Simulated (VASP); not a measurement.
# VW (Cmmm) in VASP: further runs

Runs on VW. Level: PBEsol. Tasks: single point.

Everything below comes from runs of VASP 6.6.1. Logs are shortened: lines on timing, memory, paths and dates and some standing lists are left out, and cuts for length are marked.

**1. The cell of the first run**

Symmetry: Cmmm, No. 65, orthorhombic system. The conventional cell has a = 2.973 Å, b = 4.270 Å, c = 4.327 Å, α = 90.00°, β = 90.00°, γ = 90.00°. Within 3.4 Å of V (site symmetry mmm) lie 6 V at 2.60 to 2.97 Å and 8 W at 2.63 to 3.04 Å. Within 3.4 Å of W (site symmetry mmm) lie 6 W at 2.60 to 2.97 Å and 8 V at 2.63 to 3.04 Å.

**2. Single point, PBEsol (biaxial strain in the a-b plane: -3.0 %)**

Contents of INCAR:

```
ALGO     = Fast           # electronic algorithm
EDIFF    = 1E-6           # SCF threshold, eV
ENCUT    = 520            # plane-wave cutoff, eV
GGA      = PS             # functional
ISIF     = 2              # what is computed and relaxed
ISMEAR   = 0              # smearing method
LASPH    = T              # aspherical terms in the spheres
LCHARG   = F              # write CHGCAR
LREAL    = F              # projectors in reciprocal space
LWAVE    = F              # write WAVECAR
NBANDS   = 35             # bands
NELM     = 60             # most SCF steps
PREC     = Accurate       # precision mode
SIGMA    = 0.1            # smearing width, eV
```

Contents of KPOINTS:

```
k-points
0
Gamma
  14 10 10
```

Contents of POSCAR:

```
VW
1.0
    2.9731176440      0.0000000000      0.0000000000
    0.0000000000      4.2696517295      0.0000000000
    0.0000000000      0.0000000000      4.3270664996
V W
2 2
Direct
    0.0000000000      0.0000000000      0.0000000000
    0.5000000000      0.5000000000      0.0000000000
    0.5000000000      0.0000000000      0.5000000000
    0.0000000000      0.5000000000      0.5000000000
```

Potentials or basis: VASP PAW PBE potentials, release 64 (V_sv, W_sv).

Run with:

```bash
> cat potpaw_PBE.64/V_sv/POTCAR potpaw_PBE.64/W_sv/POTCAR > POTCAR
> mpirun -np 1 vasp_std > vasp.out
```

OUTCAR:

```text
EDIFF = 1E-6
   ENCUT = 520
   GGA = PS
   ISIF = 2
   ISMEAR = 0
   LASPH = T
   LREAL = F
   NELM = 60
   PREC = Accurate

 ion  position               nearest neighbor table
   1  0.000  0.000  0.000-   2 2.60   2 2.60   2 2.60   2 2.60   3 2.63   3 2.63   3 2.63   3 2.63
                             4 3.04   4 3.04   4 3.04   4 3.04
   2  0.500  0.500  0.000-   1 2.60   1 2.60   1 2.60   1 2.60   4 2.63   4 2.63   4 2.63   4 2.63
                             3 3.04   3 3.04   3 3.04   3 3.04
   3  0.500  0.000  0.500-   4 2.60   4 2.60   4 2.60   4 2.60   1 2.63   1 2.63   1 2.63   1 2.63
                             2 3.04   2 3.04   2 3.04   2 3.04
   4  0.000  0.500  0.500-   3 2.60   3 2.60   3 2.60   3 2.60   2 2.63   2 2.63   2 2.63   2 2.63
                             1 3.04   1 3.04   1 3.04   1 3.04

  LATTYP: Found a simple orthorhombic cell.
 ALAT       =     2.9731176440
 B/A-ratio  =     1.4360856988
 C/A-ratio  =     1.4553970000

  Lattice vectors:

 A1 = (   2.9731176440,   0.0000000000,   0.0000000000)
 A2 = (   0.0000000000,   4.2696517295,   0.0000000000)
 A3 = (   0.0000000000,   0.0000000000,   4.3270664996)

Analysis of symmetry for initial positions (statically):
=====================================================================
 Subroutine PRICEL returns following result:

  LATTYP: Found a base centered orthorhombic cell.
 ALAT       =     2.9731176440
 B/A-ratio  =     1.4360856988
 C/A-ratio  =     1.4553970000

  Lattice vectors:

 A1 = (   1.4865588220,  -2.1348258647,   0.0000000000)
 A2 = (   1.4865588220,   2.1348258647,   0.0000000000)
 A3 = (   0.0000000000,   0.0000000000,   4.3270664996)

   2 primitive cells build up your supercell.

 Routine SETGRP: Setting up the symmetry group for a
 simple orthorhombic supercell.

 Subroutine GETGRP returns: Found  8 space group operations
 (whereof  8 operations were pure point group operations)
 out of a pool of  8 trial point group operations.

The static configuration has the point symmetry D_2h.

Analysis of symmetry for dynamics (positions and initial velocities):
=====================================================================
 Subroutine PRICEL returns following result:

  LATTYP: Found a base centered orthorhombic cell.
 ALAT       =     2.9731176440
 B/A-ratio  =     1.4360856988
 C/A-ratio  =     1.4553970000

  Lattice vectors:

 A1 = (   1.4865588220,  -2.1348258647,   0.0000000000)
 A2 = (   1.4865588220,   2.1348258647,   0.0000000000)
 A3 = (   0.0000000000,   0.0000000000,   4.3270664996)

   2 primitive cells build up your supercell.

 Routine SETGRP: Setting up the symmetry group for a
 simple orthorhombic supercell.

 Subroutine GETGRP returns: Found  8 space group operations
 (whereof  8 operations were pure point group operations)
 out of a pool of  8 trial point group operations.

The dynamic configuration has the point symmetry D_2h.

 Subroutine INISYM returns: Found  8 space group operations
 (whereof  8 operations are pure point group operations),
 and found     2 'primitive' translations

----------------------------------------------------------------------------------------

                                     Primitive cell

  volume of cell :      27.4643

  direct lattice vectors                    reciprocal lattice vectors
     1.486558822 -2.134825865  0.000000000     0.336347269 -0.234211140  0.000000000
     1.486558822  2.134825865  0.000000000     0.336347269  0.234211140  0.000000000
     0.000000000  0.000000000  4.327066500     0.000000000  0.000000000  0.231103451

  length of vectors
     2.601410887  2.601410887  4.327066500     0.409858931  0.409858931  0.231103451

  position of ions in fractional coordinates (direct lattice)
     0.000000000  0.000000000  0.000000000
     0.500000000  0.500000000  0.500000000

  ion indices of the primitive-cell ions
   primitive index   ion index
                 1           1
                 2           3

----------------------------------------------------------------------------------------

 KPOINTS: k-points

Automatic generation of k-mesh.
 Grid dimensions read from file:
 generate k-points for:   14   10   10

 Generating k-lattice:

  Cartesian coordinates                     Fractional coordinates (reciprocal lattice)
     0.024024805  0.000000000  0.000000000     0.071428571  0.000000000  0.000000000
     0.000000000  0.023421114  0.000000000     0.000000000  0.100000000  0.000000000
     0.000000000  0.000000000  0.023110345     0.000000000  0.000000000  0.100000000

  Length of vectors
     0.024024805  0.023421114  0.023110345

  Shift w.r.t. Gamma in fractional coordinates (k-lattice)
     0.000000000  0.000000000  0.000000000

 Subroutine IBZKPT returns following result:
 ===========================================

 Found    288 irreducible k-points:

 Following reciprocal coordinates:
            Coordinates               Weight
[... 28 lines left out ...]
   EDIFF  = 0.1E-05   stopping-criterion for ELM
   LREAL  =      F    real-space projection
   EDIFFG = 0.1E-04   stopping-criterion for IOM
   NSW    =      0    number of steps for IOM
   IBRION =     -1    ionic relax: 0-MD 1-quasi-New 2-CG
   NFREE  =      0    steps in history (QN), initial steepest desc. (CG)
   ISIF   =      2    stress and relaxation
   ISYM   =      2    0-nonsym 1-usesym 2-fastsym
   POTIM  = 0.5000    time-step for ionic-motion
   TEBEG  =    0.0;   TEEND  =   0.0 temperature during run
   PSTRESS=    0.0 pullay stress
   NELECT =      54.0000    total number of electrons
   NUPDOWN=      -1.0000    fix difference up-down
   EMIN   =  10.00;   EMAX   =-10.00  energy-range for DOS
   EFERMI =   0.00;   METHOD = LEGACY
   ISMEAR =     0;   SIGMA  =   0.10  broadening in eV -4-tet -1-fermi 0-gaus
   EFERMI_NEDOS =   21; number of points for ismear=-14 and -15
   IALGO  =     68    algorithm
   IMIX   =      4    mixing-type and parameters
     AMIX     =   0.40;   BMIX     =  1.00
     AMIX_MAG =   1.60;   BMIX_MAG =  1.00
  volume/ion in A,a.u.               =      13.73        92.67
  Fermi-wavevector in a.u.,A,eV,Ry     =   1.627821  3.076136 36.052745  2.649802
  Thomas-Fermi vector in A             =   2.720553
   LORBIT       =      0    0 simple, 1 ext, 2 COOP (PROOUT), +10 PAW based schemes
   GGA     = PS    functional components
   LHFCALC =     F    Hartree Fock is set to
   AEXX    =    0.0000 exact exchange contribution
   IVDW    =     0    specifies the selected vdW correction
   LEPSILON=     F    determine dielectric tensor
   LRPA    =     F    only Hartree local field effects (RPA)
 non-spin polarized calculation
 RMM-DIIS sequential band-by-band and
 Gauss-broadening in eV      SIGMA  =   0.10
  energy-cutoff  :      520.00
  volume of cell :       54.93
 maximum number of plane-waves:      1508
 NGX is ok and might be reduce to    24
   NGX = 11   NGY = 15   NGZ = 17

 number of electron      53.9999980 magnetization

 Free energy of the ion-electron system (eV)
  ---------------------------------------------------
  ext. energy  EPLUGINS =         0.00000000
  ---------------------------------------------------
  free energy    TOTEN  =       -46.99079585 eV

  energy without entropy =      -46.97486946  energy(sigma->0) =      -46.98283265

 E-fermi :  11.0400     XC(G=0): -13.7997

 val. band max:       11.0360963730   @ k =   0.3571   0.4000   0.3000
 cond. band min:      11.0407004140   @ k =   0.3571   0.5000   0.3000
 fundamental gap:      0.0046040410
 Fermi energy:        11.0400169606

 k-point     1 :       0.0000    0.0000    0.0000
  band No.  band energies     occupation
      1     -62.1986      2.00000
      2     -61.9722      2.00000
      3     -52.3654      2.00000
      4     -52.1984      2.00000
      5     -27.3843      2.00000
      6     -27.0928      2.00000
[... 27 lines left out ...]
     34      14.8857      0.00000
     35      15.3192      0.00000

 k-point     2 :       0.0714    0.0000    0.0000
  band No.  band energies     occupation
      1     -62.1947      2.00000
      2     -61.9739      2.00000
      3     -52.3625      2.00000
      4     -52.1997      2.00000
      5     -27.3620      2.00000
      6     -27.0757      2.00000
[... 27 lines left out ...]
     34      15.0843      0.00000
     35      15.2333      0.00000
[... 796 lines left out ...]
     34      14.3801      0.00000
     35      14.4697      0.00000

 k-point    24 :       0.5000    0.2000    0.0000
  band No.  band energies     occupation
      1     -62.0635      2.00000
      2     -62.0635      2.00000
      3     -52.2654      2.00000
      4     -52.2654      2.00000
      5     -26.9858      2.00000
      6     -26.9858      2.00000
[... 27 lines left out ...]
     34      14.3991      0.00000
     35      14.3994      0.00000

 [... further k-points ...]

------------------------ aborting loop because EDIFF is reached ----------------------------------------

  FORCE on cell =-STRESS in cart. coord.  units (eV):
  Direction    XX          YY          ZZ          XY          YZ          ZX
  --------------------------------------------------------------------------------------
  -------------------------------------------------------------------------------------
  Total        6.3767968      5.7040659      2.3042566      0.0000000      0.0000000      0.0000000
  in kB      186.0008998    166.3784211     67.2114555      0.0000000      0.0000000      0.0000000
  external PRESSURE =     139.8635921 kB  Pullay stress =       0.0000000 kB

 VOLUME and BASIS-vectors are now :
 -----------------------------------------------------------------------------
  energy-cutoff  :      520.00
  volume of cell :       54.93
      direct lattice vectors                 reciprocal lattice vectors
     2.973117644  0.000000000  0.000000000     0.336347269  0.000000000  0.000000000
     0.000000000  4.269651729  0.000000000     0.000000000  0.234211140  0.000000000
     0.000000000  0.000000000  4.327066500     0.000000000  0.000000000  0.231103451

 POSITION                                       TOTAL-FORCE (eV/Angst)
 -----------------------------------------------------------------------------------
      0.00000      0.00000      0.00000         0.000000      0.000000      0.000000
      1.48656      2.13483      0.00000         0.000000     -0.000000      0.000000
      1.48656      0.00000      2.16353        -0.000000      0.000000     -0.000000
      0.00000      2.13483      2.16353         0.000000      0.000000      0.000000
 -----------------------------------------------------------------------------------
    total drift:                                0.000000     -0.000000     -0.000000

  FREE ENERGIE OF THE ION-ELECTRON SYSTEM (eV)
  ---------------------------------------------------
  free  energy   TOTEN  =       -46.9907958452 eV

  energy  without entropy=      -46.9748694597  energy(sigma->0) =      -46.98283265
```

Wall time 12 min (1 thread of Intel Xeon 8259CL, shared host); peak memory 0.52 GiB.

Results:

```yaml
Free_energy: -46.9908 eV
Pressure: 14.0 GPa
Band_gap_on_the_k_mesh: zero (bands 27 and 28 overlap by 3.25 eV)
```

Stress tensor (GPa, compression positive):
```
18.60  0.00  0.00
 0.00 16.64  0.00
 0.00  0.00  6.72
```

Caveat: the cell differs from its parent crystal (biaxial strain in the a-b plane: -3.0 %); the stress differs along the axes, from 7 to 19 GPa; the PAW data sets were made with another functional, which shifts forces and pressure a little; spin-orbit coupling is left out, which moves the levels of the heavy elements.

**3. Single point, PBEsol (biaxial strain in the a-b plane: -3.0 %, then relaxed in part)**

Contents of INCAR:

```
  PREC = Accurate
  ENCUT = 520
  EDIFF = 1E-6
  ISMEAR = 0
  SIGMA = 0.1
  LREAL = F
  LASPH = T
  NELM = 100
  ALGO = Fast
  ISIF = 2
  LWAVE = F
  LCHARG = T
  GGA = PS
  LELF = T
  LVHAR = T
  NBANDS = 35
```

Contents of KPOINTS:

```
regular mesh
0
Gamma
  14 10 10
```

POSCAR: that of step 2 with these lines changed.

```diff
@@ -4,3 +4,3 @@
     0.0000000000      4.2696517295      0.0000000000
-    0.0000000000      0.0000000000      4.3270664996
+    0.0000000000      0.0000000000      4.3984151758
 V W
```

Potentials or basis: VASP PAW PBE potentials, release 64 (V_sv, W_sv).

Run with:

```bash
> cat potpaw_PBE.64/V_sv/POTCAR potpaw_PBE.64/W_sv/POTCAR > POTCAR
> mpirun -np 1 vasp_std > vasp.out
```

Wall time 13 min (1 thread of Intel Xeon 8259CL, shared host); peak memory 0.54 GiB.

Results (log left out):

```
Free energy            : -47.0115 eV
Pressure               : 9.4 GPa
Band gap on the k mesh : zero (bands 27 and 28 overlap by 3.17 eV)
```

Stress tensor (GPa, compression positive):
```
15.31  0.00  0.00
 0.00 12.60  0.00
 0.00  0.00  0.43
```

Levels at points of the mesh, in eV from the Fermi level:
```csv
k point,band 24,band 25,band 26,band 27,band 28,band 29,band 30,band 31
"(0.00, 0.00, 0.00)",-0.25,0.02,0.28,1.24,1.74,2.16,2.17,2.43
"(0.50, 0.00, 0.00)",-1.71,-1.47,-1.47,0.42,0.42,0.44,0.44,1.90
"(0.00, 0.50, 0.00)",-0.86,-0.70,-0.70,0.60,0.60,1.22,1.22,1.74
"(0.50, 0.50, 0.00)",-1.58,-1.32,-1.32,-0.44,-0.44,2.00,2.00,2.90
"(0.00, 0.00, 0.50)",-1.46,-0.44,-0.41,0.39,0.65,1.12,1.41,1.87
"(0.50, 0.00, 0.50)",-1.89,-1.36,-1.36,-0.61,-0.61,2.07,2.07,2.32
"(0.00, 0.50, 0.50)",-1.06,0.21,0.21,0.64,0.64,0.69,0.69,0.74
"(0.50, 0.50, 0.50)",-1.60,1.52,1.52,2.03,2.03,2.27,2.27,2.71
```

Caveat: the cell differs from its parent crystal (biaxial strain in the a-b plane: -3.0 %, then relaxed in part); the stress differs along the axes, from 0 to 15 GPa; the PAW data sets were made with another functional, which shifts forces and pressure a little; spin-orbit coupling is left out, which moves the levels of the heavy elements.

**4. Single point, PBEsol (strain along c alone, the other axes held: -4.5 %)**

Contents of INCAR:

```
PREC = Accurate
ENCUT = 520
EDIFF = 1E-7
ISMEAR = 0
SIGMA = 0.1
LREAL = F
LASPH = T
NELM = 60
ALGO = Fast
ISIF = 2
LWAVE = F
LCHARG = T
GGA = PS
LELF = T
LVHAR = T
NBANDS = 35
```

Contents of KPOINTS:

```
Automatic mesh
0
Gamma
  14 10 10
```

Contents of POSCAR:

```
VW
1.0
    3.0650697371      0.0000000000      0.0000000000
    0.0000000000      4.4017028139      0.0000000000
    0.0000000000      0.0000000000      4.0592814417
V W
2 2
Direct
    0.0000000000      0.0000000000      0.0000000000
    0.5000000000      0.5000000000      0.0000000000
    0.5000000000      0.0000000000      0.5000000000
    0.0000000000      0.5000000000      0.5000000000
```

Run with:

```bash
> cat potpaw_PBE.64/V_sv/POTCAR potpaw_PBE.64/W_sv/POTCAR > POTCAR
> mpirun -np 1 vasp_std > vasp.out
```

Wall time 4.5 min (1 thread of Intel Xeon 6975P-C (Granite Rapids), shared host); peak memory 0.52 GiB.

The run converged. Its results:

```
Free energy            : -46.9953 eV
Pressure               : 14.0 GPa
Band gap on the k mesh : zero (bands 27 and 28 overlap by 3.13 eV)
```

Stress tensor (GPa, compression positive):
```
10.62  0.00  0.00
 0.00 11.06  0.00
 0.00  0.00 20.42
```

Levels at points of the mesh, in eV from the Fermi level:
| k point | band 24 | band 25 | band 26 | band 27 | band 28 | band 29 | band 30 | band 31 |
| --- | --- | --- | --- | --- | --- | --- | --- | --- |
| (0.00, 0.00, 0.00) | -0.78 | -0.09 | 0.46 | 1.15 | 2.16 | 2.36 | 2.63 | 3.10 |
| (0.50, 0.00, 0.00) | -1.72 | -1.65 | -1.65 | 0.63 | 0.63 | 0.64 | 0.64 | 2.02 |
| (0.00, 0.50, 0.00) | -1.78 | -1.10 | -1.10 | 0.07 | 0.07 | 1.37 | 1.37 | 2.38 |
| (0.50, 0.50, 0.00) | -1.79 | -0.99 | -0.99 | -0.59 | -0.59 | 1.74 | 1.74 | 2.56 |
| (0.00, 0.00, 0.50) | -0.57 | -0.48 | 0.05 | 0.06 | 0.44 | 1.15 | 1.55 | 1.60 |
| (0.50, 0.00, 0.50) | -2.37 | -1.49 | -1.49 | -0.68 | -0.68 | 2.59 | 2.59 | 2.59 |
| (0.00, 0.50, 0.50) | -1.12 | 0.31 | 0.31 | 0.34 | 0.34 | 0.47 | 0.47 | 0.69 |
| (0.50, 0.50, 0.50) | -1.69 | 1.45 | 1.45 | 1.92 | 1.92 | 2.29 | 2.29 | 2.31 |

Caveat: the cell differs from its parent crystal (strain along c alone, the other axes held: -4.5 %); the stress differs along the axes, from 11 to 20 GPa; the PAW data sets were made with another functional, which shifts forces and pressure a little; spin-orbit coupling is left out, which moves the levels of the heavy elements.

**5. Single point, PBEsol (strain along c alone, the other axes held: -3.0 %)**

Contents of INCAR:

```
SYSTEM = VW
PREC = Accurate ; ENCUT = 520
EDIFF = 1E-7 ; ISMEAR = 0
SIGMA = 0.1 ; LREAL = .FALSE.
LASPH = .TRUE. ; NELM = 100
ALGO = Fast ; ISIF = 2
LWAVE = .FALSE. ; LCHARG = .TRUE.
GGA = PS ; LELF = .TRUE.
LVHAR = .TRUE. ; NBANDS = 35
```

Contents of KPOINTS:

```
Automatic mesh
0
G
  14 10 10
  0 0 0
```

POSCAR: that of step 4 with these lines changed.

```diff
@@ -4,3 +4,3 @@
     0.0000000000      4.4017028139      0.0000000000
-    0.0000000000      0.0000000000      4.0592814417
+    0.0000000000      0.0000000000      4.1230397889
 V W
```

Run with:

```bash
> cat potpaw_PBE.64/V_sv/POTCAR potpaw_PBE.64/W_sv/POTCAR > POTCAR
> mpirun -np 1 vasp_std > vasp.out
```

Wall time 4.7 min (1 thread of Intel Xeon 6975P-C (Granite Rapids), shared host); peak memory 0.53 GiB.

The run converged. Its results:

```
Free energy            : -47.0859 eV
Pressure               : 9.2 GPa
Band gap on the k mesh : zero (bands 27 and 28 overlap by 3.03 eV)
```

Stress tensor (GPa, compression positive):
```
 6.99  0.00  0.00
 0.00  7.33  0.00
 0.00  0.00 13.21
```

Levels at points of the mesh, in eV from the Fermi level:
```
           k point  band 25  band 26  band 27  band 28  band 29  band 30
(0.00, 0.00, 0.00)    -0.06     0.40     1.19     2.18     2.30     2.37
(0.50, 0.00, 0.00)    -1.58    -1.58     0.60     0.60     0.62     0.62
(0.00, 0.50, 0.00)    -1.01    -1.01     0.16     0.16     1.34     1.34
(0.50, 0.50, 0.00)    -1.01    -1.01    -0.56    -0.56     1.76     1.76
(0.00, 0.00, 0.50)    -0.44     0.00     0.12     0.48     1.14     1.55
(0.50, 0.00, 0.50)    -1.45    -1.45    -0.66    -0.66     2.49     2.49
(0.00, 0.50, 0.50)     0.38     0.38     0.40     0.40     0.43     0.43
(0.50, 0.50, 0.50)     1.42     1.42     1.87     1.87     2.28     2.28
```

Caveat: the cell differs from its parent crystal (strain along c alone, the other axes held: -3.0 %); the stress differs along the axes, from 7 to 13 GPa; the PAW data sets were made with another functional, which shifts forces and pressure a little; spin-orbit coupling is left out, which moves the levels of the heavy elements.

**6. The runs side by side**

```tsv
cell	further INCAR settings	gap on the mesh (eV)	pressure (GPa)
a = 2.973, b = 4.270, c = 4.327 Å, 4 atoms	ALGO = Fast; EDIFF = 1e-06; NBANDS = 35	none	14.0
a = 2.973, b = 4.270, c = 4.398 Å, 4 atoms	ALGO = Fast; EDIFF = 1e-06; NBANDS = 35	none	9.4
a = 3.065, b = 4.402, c = 4.059 Å, 4 atoms	ALGO = Fast; EDIFF = 1e-07; NBANDS = 35	none	14.0
a = 3.065, b = 4.402, c = 4.123 Å, 4 atoms	ALGO = Fast; EDIFF = 1e-07; NBANDS = 35	none	9.2
```

Alike in all rows: task single point; level PBEsol; potentials or basis VASP PAW PBE potentials, release 64 (V_sv, W_sv); no spin polarisation; k mesh 14 × 10 × 10; cutoff (eV) 520; smearing gaussian 0.1 eV.

Caveats: the PAW data sets were made with another functional, which shifts forces and pressure a little; spin-orbit coupling is left out, which moves the levels of the heavy elements; the stress differs along the axes, from 7 to 19 GPa (at least some runs); the stress differs along the axes, from 0 to 15 GPa (at least some runs); the stress differs along the axes, from 11 to 20 GPa (at least some runs); the stress differs along the axes, from 7 to 13 GPa (at least some runs).

Absolute energies hang on the potentials; compare differences alone.
